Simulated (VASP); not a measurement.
# HoHg: equation of state with PBE

HoHg:

```
CELL_PARAMETERS angstrom
3.64600 0.00000 0.00000
0.00000 3.64600 0.00000
0.00000 0.00000 3.64600
ATOMIC_POSITIONS crystal
Hg 0.00000 0.00000 0.00000
Ho 0.50000 0.50000 0.50000
```

```json
{"Program": "VASP 6.6.1", "Task": "equation of state", "Functional": "PBE", "Potentials or basis": "VASP PAW PBE potentials, release 64 (Hg, Ho)", "Cutoff": "520 eV", "k mesh": "7 × 7 × 7", "Occupations": "fermi-dirac, width 0.05 eV", "Spin": "collinear spin, ferromagnetic start", "Starting moments": "[0.0, 4.0] μB", "Further INCAR settings": "ALGO = Normal; EDIFF = 1e-07; NBANDS = 28"}
```

The equilibrium volume is 26.90 Å³/atom (rough: see the caveat). The bulk modulus is 48 GPa (rough).

Energy against volume, from the lowest point:
| volume (Å³/atom) | energy (meV/atom) |
| --- | --- |
| 22.780 | 122.28 |
| 23.264 | 89.06 |
| 23.749 | 61.74 |
| 24.234 | 39.68 |
| 24.718 | 22.36 |
| 25.203 | 9.29 |
| 25.688 | 0.00 |

All runs of the series together: 6.2 min on 1 thread of Intel(R) Xeon(R) Platinum 8559C (Emerald Rapids), with other jobs on the host.

Caveat: the magnetic or orbital state may not be the lowest; the minimum lies near or beyond the end of the volumes run; without U or exact exchange the f levels are misplaced, which can shift volumes. The state reached can hang on the start; a lower one may exist.
